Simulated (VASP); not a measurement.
Runs of VASP 6.6.1 on KCaF3. The structure is trigonal, space group R3m (No. 160). The conventional cell has a = 6.338 Å, b = 6.338 Å, c = 7.763 Å, α = 90.00°, β = 90.00°, γ = 120.00°. K (site symmetry 3m) has 12 F at 3.15 to 3.19 Å as nearest neighbours. Ca (site symmetry 3m) is surrounded by 6 F at 2.23 to 2.26 Å. F (site symmetry m) has 2 Ca at 2.23 to 2.26 Å as nearest neighbours. The cell comes from a database or a generator and needn't be the stable form of this composition.

```tsv
cell	gap on the mesh (eV)	pressure (GPa)	largest force (eV/Å)
all F atoms moved +0.025 Å, as atom 3 along Cartesian [1 1 1]	5.79	-5.1	0.17
all F atoms moved +0.062 Å, as atom 3 along Cartesian [1 1 1]	5.82	-5.0	0.42
all F atoms moved -0.050 Å, as atom 3 along Cartesian [1 1 1]	5.82	-5.1	(b)
all F atoms moved -0.100 Å, as atom 3 along Cartesian [1 1 1]	5.79	(a)	0.67
```

Alike in all rows: task single point; level LDA; potentials or basis VASP PAW LDA potentials, release 64 (K_sv, Ca_sv, F); no spin polarisation; k mesh 6 × 6 × 6; cutoff (eV) 520; smearing gaussian 0.05 eV.

Fill in the values left out.

(a) -4.9; (b) 0.34.

A k mesh can miss the band edges.

Timing: 4 timed runs behind this (LDA single point; inputs of 5 atoms) needed 49 s to 2.6 min of wall time each, on one MPI rank of Intel Xeon Platinum 8259CL (Skylake/Cascade Lake). Launch command: `mpirun -np 1 vasp_std > vasp.out`. The hosts were shared with other jobs.
